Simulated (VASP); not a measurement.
# K2NaScF6 (Fm-3m) in VASP: single point with PBEsol

Aim: the single point of K2NaScF6 with PBEsol.

Program: VASP 6.6.1. These are calculated values, not measurements. Logs are shortened: lines on timing, memory, paths and dates and some standing lists are left out, and cuts for length are marked.

### Step 1. The cell of the first run

The structure is cubic, space group Fm-3m (No. 225). Conventional cell: a = 8.472 Å, b = 8.472 Å, c = 8.472 Å, α = 90.00°, β = 90.00°, γ = 90.00°. K (site symmetry -43m) has 12 F at 3.00 Å and 4 Na at 3.67 Å and 4 Sc at 3.67 Å within 3.9 Å. Within 3.0 Å of Na (site symmetry m-3m) lie 6 F at 2.25 Å. Within 2.6 Å of Sc (site symmetry m-3m) lie 6 F at 1.98 Å. F (site symmetry 4mm) has 1 Sc at 1.98 Å and 1 Na at 2.25 Å within 2.6 Å.

### Step 2. Single point, PBEsol

Input file INCAR:

```
SYSTEM = K2NaScF6
  ALGO = Normal
  EDIFF = 1E-6
  ENCUT = 520
  GGA = PS
  ISIF = 2
  ISMEAR = 0
  ISYM = 0
  LASPH = .TRUE.
  LCHARG = .TRUE.
  LELF = .TRUE.
  LREAL = .FALSE.
  LVHAR = .TRUE.
  LWAVE = .FALSE.
  NBANDS = 50
  NELM = 100
  PREC = Accurate
  SIGMA = 0.01
```

Input file KPOINTS:

```
Automatic mesh
0
Gamma
  5 5 5
  0.5 0.5 0.5
```

Input file POSCAR:

```
K2NaScF6
1.0
    0.0000000000      4.2358500000      4.2358500000
    4.2358500000      0.0000000000      4.2358500000
    4.2358500000      4.2358500000      0.0000000000
K Na Sc F
2 1 1 6
Direct
    0.2500000000      0.2500000000      0.2500000000
    0.7500000000      0.7500000000      0.7500000000
    0.5000000000      0.5000000000      0.5000000000
    0.0000000000      0.0000000000      0.0000000000
    0.7658000000      0.2342000000      0.2342000000
    0.2342000000      0.7658000000      0.2342000000
    0.2342000000      0.7658000000      0.7658000000
    0.7658000000      0.2342000000      0.7658000000
    0.2342000000      0.2342000000      0.7658000000
    0.7658000000      0.7658000000      0.2342000000
```

Potentials or basis: VASP PAW PBE potentials, release 64 (K_sv, Na_pv, Sc_sv, F).

Run with:

```
$ cat potpaw_PBE.64/K_sv/POTCAR potpaw_PBE.64/Na_pv/POTCAR potpaw_PBE.64/Sc_sv/POTCAR potpaw_PBE.64/F/POTCAR > POTCAR
$ mpirun -np 1 vasp_std > vasp.out
```

OUTCAR:

```text
SYSTEM = K2NaScF6
   EDIFF = 1E-6
   ENCUT = 520
   GGA = PS
   ISIF = 2
   ISMEAR = 0
   ISYM = 0
   LASPH = .TRUE.
   LREAL = .FALSE.
   NELM = 100
   PREC = Accurate

 ion  position               nearest neighbor table
   1  0.250  0.250  0.250-
   2  0.750  0.750  0.750-
   3  0.500  0.500  0.500-   5 2.25   6 2.25   7 2.25   8 2.25   9 2.25  10 2.25
   4  0.000  0.000  0.000-   5 1.98   6 1.98   7 1.98   8 1.98   9 1.98  10 1.98
   5  0.766  0.234  0.234-   4 1.98   3 2.25
   6  0.234  0.766  0.234-   4 1.98   3 2.25
   7  0.234  0.766  0.766-   4 1.98   3 2.25
   8  0.766  0.234  0.766-   4 1.98   3 2.25
   9  0.234  0.234  0.766-   4 1.98   3 2.25
  10  0.766  0.766  0.234-   4 1.98   3 2.25

IMPORTANT INFORMATION: All symmetrisations will be switched off!
NOSYMM: (Re-)initialisation of all symmetry stuff for point group C_1.

----------------------------------------------------------------------------------------

                                     Primitive cell

  volume of cell :     152.0028

  direct lattice vectors                    reciprocal lattice vectors
     0.000000000  4.235850000  4.235850000    -0.118040063  0.118040063  0.118040063
     4.235850000  0.000000000  4.235850000     0.118040063 -0.118040063  0.118040063
     4.235850000  4.235850000  0.000000000     0.118040063  0.118040063 -0.118040063

  length of vectors
     5.990396518  5.990396518  5.990396518     0.204451386  0.204451386  0.204451386

  position of ions in fractional coordinates (direct lattice)
     0.250000000  0.250000000  0.250000000
     0.750000000  0.750000000  0.750000000
     0.500000000  0.500000000  0.500000000
     0.000000000  0.000000000  0.000000000
     0.765800000  0.234200000  0.234200000
     0.234200000  0.765800000  0.234200000
     0.234200000  0.765800000  0.765800000
     0.765800000  0.234200000  0.765800000
     0.234200000  0.234200000  0.765800000
     0.765800000  0.765800000  0.234200000

  ion indices of the primitive-cell ions
   primitive index   ion index
                 1           1
                 2           2
                 3           3
                 4           4
                 5           5
                 6           6
                 7           7
                 8           8
                 9           9
                10          10

----------------------------------------------------------------------------------------

 KPOINTS: Automatic mesh

Automatic generation of k-mesh.
 Grid dimensions read from file:
 generate k-points for:    5    5    5

 Generating k-lattice:

  Cartesian coordinates                     Fractional coordinates (reciprocal lattice)
    -0.023608013  0.023608013  0.023608013     0.200000000  0.000000000  0.000000000
     0.023608013 -0.023608013  0.023608013     0.000000000  0.200000000  0.000000000
     0.023608013  0.023608013 -0.023608013     0.000000000  0.000000000  0.200000000

  Length of vectors
     0.040890277  0.040890277  0.040890277

  Shift w.r.t. Gamma in fractional coordinates (k-lattice)
     0.500000000  0.500000000  0.500000000

 Subroutine IBZKPT returns following result:
 ===========================================

 Found    252 irreducible k-points:

 Following reciprocal coordinates:
            Coordinates               Weight
  0.100000  0.100000  0.100000      2.000000
  0.100000  0.000000  0.000000      2.000000
  0.000000  0.000000 -0.100000      2.000000
  0.000000  0.100000  0.000000      2.000000
  0.300000  0.100000  0.100000      2.000000
  0.100000  0.300000  0.100000      2.000000
[... 16 lines left out ...]
  0.000000  0.400000 -0.100000      2.000000
  0.400000  0.000000 -0.100000      2.000000
 [... further k-points ...]
   k-points           NKPTS =    252   k-points in BZ     NKDIM =    252   number of bands    NBANDS=     50
   number of dos      NEDOS =    301   number of ions     NIONS =     10
   total plane-waves  NPLWV = 110592
   dimension x,y,z NGX =    48 NGY =   48 NGZ =   48
   dimension x,y,z NGXF=    96 NGYF=   96 NGZF=   96
   ions per type =               2   1   1   6
   NGX,Y,Z   is equivalent  to a cutoff of  13.32, 13.32, 13.32 a.u.
   NGXF,Y,Z  is equivalent  to a cutoff of  26.64, 26.64, 26.64 a.u.
 SYSTEM =  K2NaScF6
   PREC   = accura    normal or accurate (medium, high low for compatibility)
   ISTART =      0    job   : 0-new  1-cont  2-samecut
   ICHARG =      2    charge: 1-file 2-atom 10-const
   ISPIN  =      1    spin polarized calculation?
   LNONCOLLINEAR =      F non collinear calculations
   LSORBIT =      F    spin-orbit coupling
   LASPH  =      T    aspherical Exc in radial PAW
   ENCUT  =  520.0 eV  38.22 Ry    6.18 a.u.  11.14 11.14 11.14*2*pi/ulx,y,z
   NELM   =    100;   NELMIN=  2; NELMDL= -5     # of ELM steps
   EDIFF  = 0.1E-05   stopping-criterion for ELM
   LREAL  =      F    real-space projection
   EDIFFG = 0.1E-04   stopping-criterion for IOM
   NSW    =      0    number of steps for IOM
   IBRION =     -1    ionic relax: 0-MD 1-quasi-New 2-CG
   NFREE  =      0    steps in history (QN), initial steepest desc. (CG)
   ISIF   =      2    stress and relaxation
   ISYM   =      0    0-nonsym 1-usesym 2-fastsym
   POTIM  = 0.5000    time-step for ionic-motion
   TEBEG  =    0.0;   TEEND  =   0.0 temperature during run
   PSTRESS=    0.0 pullay stress
   NELECT =      78.0000    total number of electrons
   NUPDOWN=      -1.0000    fix difference up-down
   EMIN   =  10.00;   EMAX   =-10.00  energy-range for DOS
   EFERMI =   0.00;   METHOD = LEGACY
   ISMEAR =     0;   SIGMA  =   0.01  broadening in eV -4-tet -1-fermi 0-gaus
   EFERMI_NEDOS =   21; number of points for ismear=-14 and -15
   IALGO  =     38    algorithm
   IMIX   =      4    mixing-type and parameters
     AMIX     =   0.40;   BMIX     =  1.00
     AMIX_MAG =   1.60;   BMIX_MAG =  1.00
  volume/ion in A,a.u.               =      15.20       102.58
  Fermi-wavevector in a.u.,A,eV,Ry     =   1.310657  2.476783 23.372392  1.717822
  Thomas-Fermi vector in A             =   2.441172
   LORBIT       =      0    0 simple, 1 ext, 2 COOP (PROOUT), +10 PAW based schemes
   GGA     = PS    functional components
   LHFCALC =     F    Hartree Fock is set to
   AEXX    =    0.0000 exact exchange contribution
   IVDW    =     0    specifies the selected vdW correction
   LEPSILON=     F    determine dielectric tensor
   LRPA    =     F    only Hartree local field effects (RPA)
 non-spin polarized calculation
 Gauss-broadening in eV      SIGMA  =   0.01
  energy-cutoff  :      520.00
  volume of cell :      152.00
 maximum number of plane-waves:      4107
 NGX is ok and might be reduce to    48
   NGX = 23   NGY = 23   NGZ = 23

 number of electron      78.0000002 magnetization

 Free energy of the ion-electron system (eV)
  ---------------------------------------------------
  ext. energy  EPLUGINS =         0.00000000
  ---------------------------------------------------
  free energy    TOTEN  =       -55.04246440 eV

  energy without entropy =      -55.04246440  energy(sigma->0) =      -55.04246440

 E-fermi :  -2.4513     XC(G=0):  -9.1817

 val. band max:       -2.5470908016   @ k =   0.1000   0.1000   0.1000
 cond. band min:       4.4188904105   @ k =   0.1000   0.1000   0.1000
 fundamental gap:      6.9659812122
 Fermi energy:        -2.4513214736

 k-point     1 :       0.1000    0.1000    0.1000
  band No.  band energies     occupation
      1     -47.6183      2.00000
      2     -28.4711      2.00000
      3     -28.4488      2.00000
      4     -26.7754      2.00000
      5     -26.7752      2.00000
      6     -26.7752      2.00000
[... 42 lines left out ...]
     49       7.9209      0.00000
     50       7.9209      0.00000

 k-point     2 :       0.1000    0.0000    0.0000
  band No.  band energies     occupation
      1     -47.6183      2.00000
      2     -28.4711      2.00000
      3     -28.4488      2.00000
      4     -26.7754      2.00000
      5     -26.7752      2.00000
      6     -26.7752      2.00000
[... 42 lines left out ...]
     49       7.9209      0.00000
     50       7.9210      0.00000

 k-point     3 :       0.0000    0.0000   -0.1000
  band No.  band energies     occupation
      1     -47.6183      2.00000
      2     -28.4711      2.00000
      3     -28.4488      2.00000
      4     -26.7754      2.00000
      5     -26.7752      2.00000
      6     -26.7752      2.00000
[... 42 lines left out ...]
     49       7.9209      0.00000
     50       7.9209      0.00000

 k-point     4 :       0.0000    0.1000    0.0000
  band No.  band energies     occupation
      1     -47.6183      2.00000
      2     -28.4711      2.00000
      3     -28.4488      2.00000
      4     -26.7754      2.00000
      5     -26.7752      2.00000
      6     -26.7752      2.00000
[... 999 lines left out ...]
 k-point    23 :       0.0000    0.4000   -0.1000
  band No.  band energies     occupation
      1     -47.6183      2.00000
      2     -28.4618      2.00000
      3     -28.4569      2.00000
      4     -26.7756      2.00000
      5     -26.7744      2.00000
      6     -26.7741      2.00000
[... 42 lines left out ...]
     49       8.4376      0.00000
     50       8.5520      0.00000

 k-point    24 :       0.4000    0.0000   -0.1000
  band No.  band energies     occupation
      1     -47.6183      2.00000
      2     -28.4618      2.00000
      3     -28.4569      2.00000
      4     -26.7756      2.00000
      5     -26.7744      2.00000
      6     -26.7741      2.00000
[... 42 lines left out ...]
     49       8.4383      0.00000
     50       8.5471      0.00000

 [... further k-points ...]

------------------------ aborting loop because EDIFF is reached ----------------------------------------

  FORCE on cell =-STRESS in cart. coord.  units (eV):
  Direction    XX          YY          ZZ          XY          YZ          ZX
  --------------------------------------------------------------------------------------
  -------------------------------------------------------------------------------------
  Total        1.0272063      1.0273046      1.0276249      0.0000860      0.0000883      0.0000832
  in kB       10.8272097     10.8282459     10.8316214      0.0009060      0.0009308      0.0008766
  external PRESSURE =      10.8290257 kB  Pullay stress =       0.0000000 kB

 VOLUME and BASIS-vectors are now :
 -----------------------------------------------------------------------------
  energy-cutoff  :      520.00
  volume of cell :      152.00
      direct lattice vectors                 reciprocal lattice vectors
     0.000000000  4.235850000  4.235850000    -0.118040063  0.118040063  0.118040063
     4.235850000  0.000000000  4.235850000     0.118040063 -0.118040063  0.118040063
     4.235850000  4.235850000  0.000000000     0.118040063  0.118040063 -0.118040063

 POSITION                                       TOTAL-FORCE (eV/Angst)
 -----------------------------------------------------------------------------------
      2.11793      2.11793      2.11793        -0.000008      0.000002     -0.000008
      6.35378      6.35378      6.35378        -0.000008      0.000005     -0.000004
      4.23585      4.23585      4.23585        -0.000021      0.000007     -0.000017
      0.00000      0.00000      0.00000        -0.000027      0.000010     -0.000000
      1.98407      4.23585      4.23585         0.473665      0.000003     -0.000005
      4.23585      1.98407      4.23585        -0.000000      0.473590     -0.000002
      6.48763      4.23585      4.23585        -0.473590     -0.000003     -0.000001
      4.23585      6.48763      4.23585        -0.000005     -0.473615     -0.000003
      4.23585      4.23585      1.98407        -0.000002      0.000001      0.473570
      4.23585      4.23585      6.48763        -0.000003     -0.000000     -0.473530
 -----------------------------------------------------------------------------------
    total drift:                                0.000086     -0.000028      0.000081

  FREE ENERGIE OF THE ION-ELECTRON SYSTEM (eV)
  ---------------------------------------------------
  free  energy   TOTEN  =       -55.0424643967 eV

  energy  without entropy=      -55.0424643967  energy(sigma->0) =      -55.04246440
```

It took 76 min on 1 thread of Intel Xeon 8259CL, shared host; peak memory 1.5 GiB.

Results:

| Quantity | Value |
| --- | --- |
| Free energy | -55.0425 eV |
| Pressure | 1.1 GPa |
| Largest force | 0.474 eV/Å |
| Band gap on the k mesh | 6.97 eV |

Forces on the atoms (eV/Å):
```
K    0.000  0.000  0.000
K    0.000  0.000  0.000
Na   0.000  0.000  0.000
Sc   0.000  0.000  0.000
F    0.474  0.000  0.000
F    0.000  0.474  0.000
F   -0.474  0.000  0.000
F    0.000 -0.474  0.000
F    0.000  0.000  0.474
F    0.000  0.000 -0.474
```

Caveat: the PAW data sets were made with another functional, which shifts forces and pressure a little; a shifted mesh leaves out Γ, where band edges can lie.
